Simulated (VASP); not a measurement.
# ScHg (Pm-3m) in VASP: a series of runs

One crystal, ScHg, is run at these levels: PBEsol; tasks: single point, relaxation of cell and atoms.

All numbers are computed with VASP 6.6.1; they aren't measurements. Logs are shortened: lines on timing, memory, paths and dates and some standing lists are left out, and cuts for length are marked.

**1. The structure**

Symmetry: Pm-3m, No. 221, cubic system. The conventional cell has a = 3.467 Å, b = 3.467 Å, c = 3.467 Å, α = 90.00°, β = 90.00°, γ = 90.00°. Sc (site symmetry m-3m) is surrounded by 8 Hg at 3.00 Å. Hg (site symmetry m-3m) is surrounded by 8 Sc at 3.00 Å.

**2. Single point, PBEsol**

INCAR

```
ALGO     = Normal         # electronic algorithm
EDIFF    = 1E-6           # SCF threshold, eV
ENCUT    = 520            # plane-wave cutoff, eV
GGA      = PS             # functional
ISIF     = 2              # what is computed and relaxed
ISMEAR   = 0              # smearing method
LASPH    = T              # aspherical terms in the spheres
LCHARG   = F              # write CHGCAR
LREAL    = F              # projectors in reciprocal space
LWAVE    = F              # write WAVECAR
NBANDS   = 18             # bands
NELM     = 100            # most SCF steps
PREC     = Accurate       # precision mode
SIGMA    = 0.1            # smearing width, eV
```

KPOINTS

```
k-points
0
Gamma
  12 12 12
```

POSCAR

```
ScHg
1.0
    3.4673638685      0.0000000000      0.0000000000
    0.0000000000      3.4673638685      0.0000000000
    0.0000000000      0.0000000000      3.4673638685
Sc Hg
1 1
Direct
    0.5000000000      0.5000000000      0.5000000000
    0.0000000000      0.0000000000      0.0000000000
```

Potentials or basis: VASP PAW PBE potentials, release 64 (Sc_sv, Hg).

Run with:

```
cat potpaw_PBE.64/Sc_sv/POTCAR potpaw_PBE.64/Hg/POTCAR > POTCAR
mpirun -np 1 vasp_std > vasp.out
```

OUTCAR:

```text
EDIFF = 1E-6
   ENCUT = 520
   GGA = PS
   ISIF = 2
   ISMEAR = 0
   LASPH = T
   LREAL = F
   NELM = 100
   PREC = Accurate

 ion  position               nearest neighbor table
   1  0.500  0.500  0.500-   2 3.00   2 3.00   2 3.00   2 3.00   2 3.00   2 3.00   2 3.00   2 3.00

   2  0.000  0.000  0.000-   1 3.00   1 3.00   1 3.00   1 3.00   1 3.00   1 3.00   1 3.00   1 3.00

  LATTYP: Found a simple cubic cell.
 ALAT       =     3.4673638685

  Lattice vectors:

 A1 = (   3.4673638685,   0.0000000000,   0.0000000000)
 A2 = (   0.0000000000,   3.4673638685,   0.0000000000)
 A3 = (   0.0000000000,   0.0000000000,   3.4673638685)

Analysis of symmetry for initial positions (statically):
=====================================================================
 Subroutine PRICEL returns:
 Original cell was already a primitive cell.

 Routine SETGRP: Setting up the symmetry group for a
 simple cubic supercell.

 Subroutine GETGRP returns: Found 48 space group operations
 (whereof 48 operations were pure point group operations)
 out of a pool of 48 trial point group operations.

The static configuration has the point symmetry O_h .

Analysis of symmetry for dynamics (positions and initial velocities):
=====================================================================
 Subroutine PRICEL returns:
 Original cell was already a primitive cell.

 Routine SETGRP: Setting up the symmetry group for a
 simple cubic supercell.

 Subroutine GETGRP returns: Found 48 space group operations
 (whereof 48 operations were pure point group operations)
 out of a pool of 48 trial point group operations.

The dynamic configuration has the point symmetry O_h .

 Subroutine INISYM returns: Found 48 space group operations
 (whereof 48 operations are pure point group operations),
 and found     1 'primitive' translations

----------------------------------------------------------------------------------------

                                     Primitive cell

  volume of cell :      41.6868

  direct lattice vectors                    reciprocal lattice vectors
     3.467363869  0.000000000  0.000000000     0.288403536  0.000000000  0.000000000
     0.000000000  3.467363869  0.000000000     0.000000000  0.288403536  0.000000000
     0.000000000  0.000000000  3.467363869     0.000000000  0.000000000  0.288403536

  length of vectors
     3.467363869  3.467363869  3.467363869     0.288403536  0.288403536  0.288403536

  position of ions in fractional coordinates (direct lattice)
     0.500000000  0.500000000  0.500000000
     0.000000000  0.000000000  0.000000000

  ion indices of the primitive-cell ions
   primitive index   ion index
                 1           1
                 2           2

----------------------------------------------------------------------------------------

 KPOINTS: k-points

Automatic generation of k-mesh.
 Grid dimensions read from file:
 generate k-points for:   12   12   12

 Generating k-lattice:

  Cartesian coordinates                     Fractional coordinates (reciprocal lattice)
     0.024033628  0.000000000  0.000000000     0.083333333  0.000000000  0.000000000
     0.000000000  0.024033628  0.000000000     0.000000000  0.083333333  0.000000000
     0.000000000  0.000000000  0.024033628     0.000000000  0.000000000  0.083333333

  Length of vectors
     0.024033628  0.024033628  0.024033628

  Shift w.r.t. Gamma in fractional coordinates (k-lattice)
     0.000000000  0.000000000  0.000000000

 Subroutine IBZKPT returns following result:
 ===========================================

 Found     84 irreducible k-points:

 Following reciprocal coordinates:
            Coordinates               Weight
  0.000000  0.000000  0.000000      1.000000
  0.083333  0.000000  0.000000      6.000000
  0.166667  0.000000  0.000000      6.000000
  0.250000  0.000000  0.000000      6.000000
  0.333333  0.000000  0.000000      6.000000
  0.416667  0.000000  0.000000      6.000000
[... 16 lines left out ...]
  0.333333  0.333333  0.000000     12.000000
  0.416667  0.333333  0.000000     24.000000
 [... further k-points ...]
   k-points           NKPTS =     84   k-points in BZ     NKDIM =     84   number of bands    NBANDS=     18
   number of dos      NEDOS =    301   number of ions     NIONS =      2
   total plane-waves  NPLWV =  21952
   dimension x,y,z NGX =    28 NGY =   28 NGZ =   28
   dimension x,y,z NGXF=    56 NGYF=   56 NGZF=   56
   ions per type =               1   1
   NGX,Y,Z   is equivalent  to a cutoff of  13.42, 13.42, 13.42 a.u.
   NGXF,Y,Z  is equivalent  to a cutoff of  26.85, 26.85, 26.85 a.u.
 SYSTEM =  unknown system
   PREC   = accura    normal or accurate (medium, high low for compatibility)
   ISTART =      0    job   : 0-new  1-cont  2-samecut
   ICHARG =      2    charge: 1-file 2-atom 10-const
   ISPIN  =      1    spin polarized calculation?
   LNONCOLLINEAR =      F non collinear calculations
   LSORBIT =      F    spin-orbit coupling
   LASPH  =      T    aspherical Exc in radial PAW
   ENCUT  =  520.0 eV  38.22 Ry    6.18 a.u.   6.45  6.45  6.45*2*pi/ulx,y,z
   NELM   =    100;   NELMIN=  2; NELMDL= -5     # of ELM steps
   EDIFF  = 0.1E-05   stopping-criterion for ELM
   LREAL  =      F    real-space projection
   EDIFFG = 0.1E-04   stopping-criterion for IOM
   NSW    =      0    number of steps for IOM
   IBRION =     -1    ionic relax: 0-MD 1-quasi-New 2-CG
   NFREE  =      0    steps in history (QN), initial steepest desc. (CG)
   ISIF   =      2    stress and relaxation
   ISYM   =      2    0-nonsym 1-usesym 2-fastsym
   POTIM  = 0.5000    time-step for ionic-motion
   TEBEG  =    0.0;   TEEND  =   0.0 temperature during run
   PSTRESS=    0.0 pullay stress
   NELECT =      23.0000    total number of electrons
   NUPDOWN=      -1.0000    fix difference up-down
   EMIN   =  10.00;   EMAX   =-10.00  energy-range for DOS
   EFERMI =   0.00;   METHOD = LEGACY
   ISMEAR =     0;   SIGMA  =   0.10  broadening in eV -4-tet -1-fermi 0-gaus
   EFERMI_NEDOS =   21; number of points for ismear=-14 and -15
   IALGO  =     38    algorithm
   IMIX   =      4    mixing-type and parameters
     AMIX     =   0.40;   BMIX     =  1.00
     AMIX_MAG =   1.60;   BMIX_MAG =  1.00
  volume/ion in A,a.u.               =      20.84       140.66
  Fermi-wavevector in a.u.,A,eV,Ry     =   1.342718  2.537368 24.529816  1.802891
  Thomas-Fermi vector in A             =   2.470849
   LORBIT       =      0    0 simple, 1 ext, 2 COOP (PROOUT), +10 PAW based schemes
   GGA     = PS    functional components
   LHFCALC =     F    Hartree Fock is set to
   AEXX    =    0.0000 exact exchange contribution
   IVDW    =     0    specifies the selected vdW correction
   LEPSILON=     F    determine dielectric tensor
   LRPA    =     F    only Hartree local field effects (RPA)
 non-spin polarized calculation
 Gauss-broadening in eV      SIGMA  =   0.10
  energy-cutoff  :      520.00
  volume of cell :       41.69
 maximum number of plane-waves:      1141
 NGX is ok and might be reduce to    28
   NGX = 13   NGY = 13   NGZ = 13

 number of electron      22.9999995 magnetization

 Free energy of the ion-electron system (eV)
  ---------------------------------------------------
  ext. energy  EPLUGINS =         0.00000000
  ---------------------------------------------------
  free energy    TOTEN  =        -8.26049654 eV

  energy without entropy =       -8.24966845  energy(sigma->0) =       -8.25508250

 E-fermi :   4.5299     XC(G=0): -11.2322

 val. band max:        4.5053782359   @ k =   0.4167   0.0000   0.0000
 cond. band min:       4.5544173062   @ k =   0.5000   0.0833   0.0000
 fundamental gap:      0.0490390703
 Fermi energy:         4.5298622241

 k-point     1 :       0.0000    0.0000    0.0000
  band No.  band energies     occupation
      1     -45.3485      2.00000
      2     -24.0079      2.00000
      3     -24.0079      2.00000
      4     -24.0079      2.00000
      5      -4.1760      2.00000
      6      -3.5248      2.00000
[... 10 lines left out ...]
     17       9.5118      0.00000
     18       9.5118      0.00000

 k-point     2 :       0.0833    0.0000    0.0000
  band No.  band energies     occupation
      1     -45.3478      2.00000
      2     -24.0169      2.00000
      3     -24.0073      2.00000
      4     -24.0073      2.00000
      5      -4.0747      2.00000
      6      -3.5117      2.00000
[... 10 lines left out ...]
     17       9.8502      0.00000
     18       9.8502      0.00000

 k-point     3 :       0.1667    0.0000    0.0000
  band No.  band energies     occupation
      1     -45.3459      2.00000
      2     -24.0414      2.00000
      3     -24.0058      2.00000
      4     -24.0058      2.00000
      5      -3.8096      2.00000
      6      -3.4757      2.00000
[... 10 lines left out ...]
     17      10.6560      0.00000
     18      10.6560      0.00000

 k-point     4 :       0.2500    0.0000    0.0000
  band No.  band energies     occupation
      1     -45.3433      2.00000
      2     -24.0746      2.00000
      3     -24.0037      2.00000
      4     -24.0037      2.00000
      5      -3.5417      2.00000
      6      -3.4256      2.00000
[... 375 lines left out ...]
      4     -23.9928      2.00000
      5      -3.3254      2.00000
      6      -3.2750      2.00000
[... 10 lines left out ...]
     17      10.3145      0.00000
     18      12.2155      0.00000

 k-point    23 :       0.3333    0.3333    0.0000
  band No.  band energies     occupation
      1     -45.3336      2.00000
      2     -24.0959      2.00000
      3     -24.0906      2.00000
      4     -23.9925      2.00000
      5      -3.3691      2.00000
      6      -3.3027      2.00000
[... 10 lines left out ...]
     17       9.0954      0.00000
     18      12.5126      0.00000

 k-point    24 :       0.4167    0.3333    0.0000
  band No.  band energies     occupation
      1     -45.3319      2.00000
      2     -24.1155      2.00000
      3     -24.0897      2.00000
      4     -23.9902      2.00000
      5      -3.4104      2.00000
      6      -3.3392      2.00000
[... 10 lines left out ...]
     17       9.2635      0.00000
     18      11.5732      0.00000

 [... further k-points ...]
[... 5 lines left out ...]
  --------------------------------------------------------------------------------------
  -------------------------------------------------------------------------------------
  Total        0.0375918      0.0375918      0.0375918     -0.0000000      0.0000000      0.0000000
  in kB        1.4447942      1.4447942      1.4447942     -0.0000000      0.0000000      0.0000000
  external PRESSURE =       1.4447942 kB  Pullay stress =       0.0000000 kB

 VOLUME and BASIS-vectors are now :
 -----------------------------------------------------------------------------
  energy-cutoff  :      520.00
  volume of cell :       41.69
      direct lattice vectors                 reciprocal lattice vectors
     3.467363869  0.000000000  0.000000000     0.288403536  0.000000000  0.000000000
     0.000000000  3.467363869  0.000000000     0.000000000  0.288403536  0.000000000
     0.000000000  0.000000000  3.467363869     0.000000000  0.000000000  0.288403536

 POSITION                                       TOTAL-FORCE (eV/Angst)
 -----------------------------------------------------------------------------------
      1.73368      1.73368      1.73368         0.000000      0.000000      0.000000
      0.00000      0.00000      0.00000         0.000000      0.000000      0.000000
 -----------------------------------------------------------------------------------
    total drift:                                0.000000      0.000000      0.000000

  FREE ENERGIE OF THE ION-ELECTRON SYSTEM (eV)
  ---------------------------------------------------
  free  energy   TOTEN  =        -8.2604965445 eV

  energy  without entropy=       -8.2496684474  energy(sigma->0) =       -8.25508250
```

Wall time 21 s (1 thread of AMD EPYC 9R45 (Zen 5), shared host); peak memory 0.17 GiB.

Results:

```
Free energy            : -8.2605 eV
Pressure               : 0.1 GPa
Band gap on the k mesh : none (metal or under the smearing width)
```

Levels at points of the mesh, in eV from the Fermi level:
| k point | band 10 | band 11 | band 12 | band 13 | band 14 | band 15 |
| --- | --- | --- | --- | --- | --- | --- |
| (0.00, 0.00, 0.00) | -7.19 | 0.31 | 0.31 | 2.49 | 2.49 | 2.49 |
| (0.50, 0.00, 0.00) | -5.09 | -3.94 | -0.05 | 0.78 | 0.78 | 2.27 |
| (0.50, 0.50, 0.00) | -4.10 | -1.02 | -1.02 | 0.58 | 2.07 | 2.07 |
| (0.50, 0.50, 0.50) | -1.84 | -1.84 | -1.84 | -0.86 | 3.03 | 3.03 |

Caveat: the PAW data sets were made with another functional, which shifts forces and pressure a little. The run has no spin-orbit coupling, so splittings on Hg are missing.

**3. Relaxation of cell and atoms, PBEsol**

This run uses another cell than the first one, of 21.07 Å³/atom, 1.011 times its volume.

INCAR

```
SYSTEM = ScHg
PREC = Accurate
ENCUT = 600
EDIFF = 1E-6
ISMEAR = 0
SIGMA = 0.1
LREAL = .FALSE.
LASPH = .TRUE.
NELM = 100
ALGO = Normal
ISIF = 3
LWAVE = .FALSE.
LCHARG = .FALSE.
GGA = PS
IBRION = 2
NSW = 100
EDIFFG = -0.005
```

KPOINTS

```
regular mesh
0
G
  12 12 12
  0 0 0
```

POSCAR

```
ScHg
1.0
    3.4800000000      0.0000000000      0.0000000000
    0.0000000000      3.4800000000      0.0000000000
    0.0000000000      0.0000000000      3.4800000000
Sc Hg
1 1
Direct
    0.5000000000      0.5000000000      0.5000000000
    0.0000000000      0.0000000000      0.0000000000
```

Potentials or basis: VASP PAW PBE potentials, release 64 (Sc_sv, Hg).

Run with:

```
cat potpaw_PBE.64/Sc_sv/POTCAR potpaw_PBE.64/Hg/POTCAR > POTCAR
mpirun -np 1 vasp_std > vasp.out
```

Run time: 44 s. Hardware: 1 thread of AMD EPYC 9R45 (Zen 5), shared host; peak memory 0.19 GiB.

Results (log left out):

- Free energy: -8.2609 eV
- Relaxed volume: 20.90 Å³/atom
- Relaxed cell: a = 3.471 Å, b = 3.471 Å, c = 3.471 Å, α = 90.00°, β = 90.00°, γ = 90.00°
- Space group after relaxing (to 0.05 Å): Pm-3m (No. 221)
- Energy gained by relaxing: 0.4 meV/atom
- Ionic steps: 3
- Pressure after relaxing: 0.0 GPa
- Band gap on the k mesh: none (metal or under the smearing width)

The path:
```
step  energy change (eV)  largest force (eV/Å)  pressure (GPa)  volume (Å³)
   1              0.0000                0.0000           -0.70        42.14
   2             -0.0004                0.0000            0.49        41.59
   3             -0.0007                0.0000            0.00        41.81
```

Final structure:
```
Sc Hg
1.0
     3.47068    0.00000    0.00000
     0.00000    3.47068    0.00000
     0.00000    0.00000    3.47068
Sc Hg
1 1
Direct
  0.50000 0.50000 0.50000
  0.00000 0.00000 0.00000
```

Levels at points of the mesh, in eV from the Fermi level:
```tsv
k point	band 10	band 11	band 12	band 13	band 14	band 15
(0.00, 0.00, 0.00)	-7.18	0.30	0.30	2.48	2.48	2.48
(0.50, 0.00, 0.00)	-5.08	-3.93	-0.05	0.78	0.78	2.26
(0.50, 0.50, 0.00)	-4.10	-1.02	-1.02	0.57	2.06	2.06
(0.50, 0.50, 0.50)	-1.83	-1.83	-1.83	-0.87	3.02	3.02
```

Caveat: the PAW data sets were made with another functional, which shifts forces and pressure a little.

**4. Single point, PBEsol**

This run uses another cell than the first one, of 21.07 Å³/atom, 1.011 times its volume.

INCAR

```
SYSTEM = ScHg
ALGO     = Normal         ! electronic algorithm
EDIFF    = 1E-7           ! SCF threshold, eV
ENCUT    = 520            ! plane-wave cutoff, eV
GGA      = PS             ! functional
ISIF     = 2              ! what is computed and relaxed
ISMEAR   = 0              ! smearing method
LASPH    = .True.         ! aspherical terms in the spheres
LCHARG   = .False.        ! write CHGCAR
LREAL    = .False.        ! projectors in reciprocal space
LWAVE    = .False.        ! write WAVECAR
NBANDS   = 18             ! bands
NELM     = 100            ! most SCF steps
PREC     = Accurate       ! precision mode
SIGMA    = 0.1            ! smearing width, eV
```

KPOINTS

```
k-points
0
Gamma
  6 6 6
  0 0 0
```

POSCAR is that of step 3.

Run with:

```
cat potpaw_PBE.64/Sc_sv/POTCAR potpaw_PBE.64/Hg/POTCAR > POTCAR
mpirun -np 1 vasp_std > vasp.out
```

It took 8.1 s on 1 thread of AMD EPYC 9R45 (Zen 5), shared host; peak memory 0.13 GiB.

The run converged. Its results:

```yaml
Free_energy: -8.2838 eV
Pressure: -0.9 GPa
Band_gap_on_the_k_mesh: none (metal or under the smearing width)
```

Levels at points of the mesh, in eV from the Fermi level:
| k point | band 10 | band 11 | band 12 | band 13 | band 14 | band 15 |
| --- | --- | --- | --- | --- | --- | --- |
| (0.00, 0.00, 0.00) | -7.23 | 0.24 | 0.24 | 2.39 | 2.39 | 2.39 |
| (0.50, 0.00, 0.00) | -5.14 | -3.96 | -0.10 | 0.72 | 0.72 | 2.18 |
| (0.50, 0.50, 0.00) | -4.15 | -1.07 | -1.07 | 0.50 | 1.98 | 1.98 |
| (0.50, 0.50, 0.50) | -1.86 | -1.86 | -1.86 | -0.95 | 2.93 | 2.93 |

Caveat: the PAW data sets were made with another functional, which shifts forces and pressure a little.

**5. The runs side by side**

| task | cell | k mesh | cutoff (eV) | gap on the mesh (eV) | pressure (GPa) |
| --- | --- | --- | --- | --- | --- |
| single point | Pm-3m, 20.84 Å³/atom | 12 × 12 × 12 | 520 | none | 0.1 |
| relaxation of cell and atoms | relaxed | 12 × 12 × 12 | 600 | none | 0.0 |
| single point | Pm-3m, 21.07 Å³/atom | 6 × 6 × 6 | 520 | none | -0.9 |

Alike in all rows: level PBEsol; potentials or basis VASP PAW PBE potentials, release 64 (Sc_sv, Hg); no spin polarisation; smearing gaussian 0.1 eV.

Caveats: the PAW data sets were made with another functional, which shifts forces and pressure a little.

Absolute energies hang on the potentials; compare differences alone.
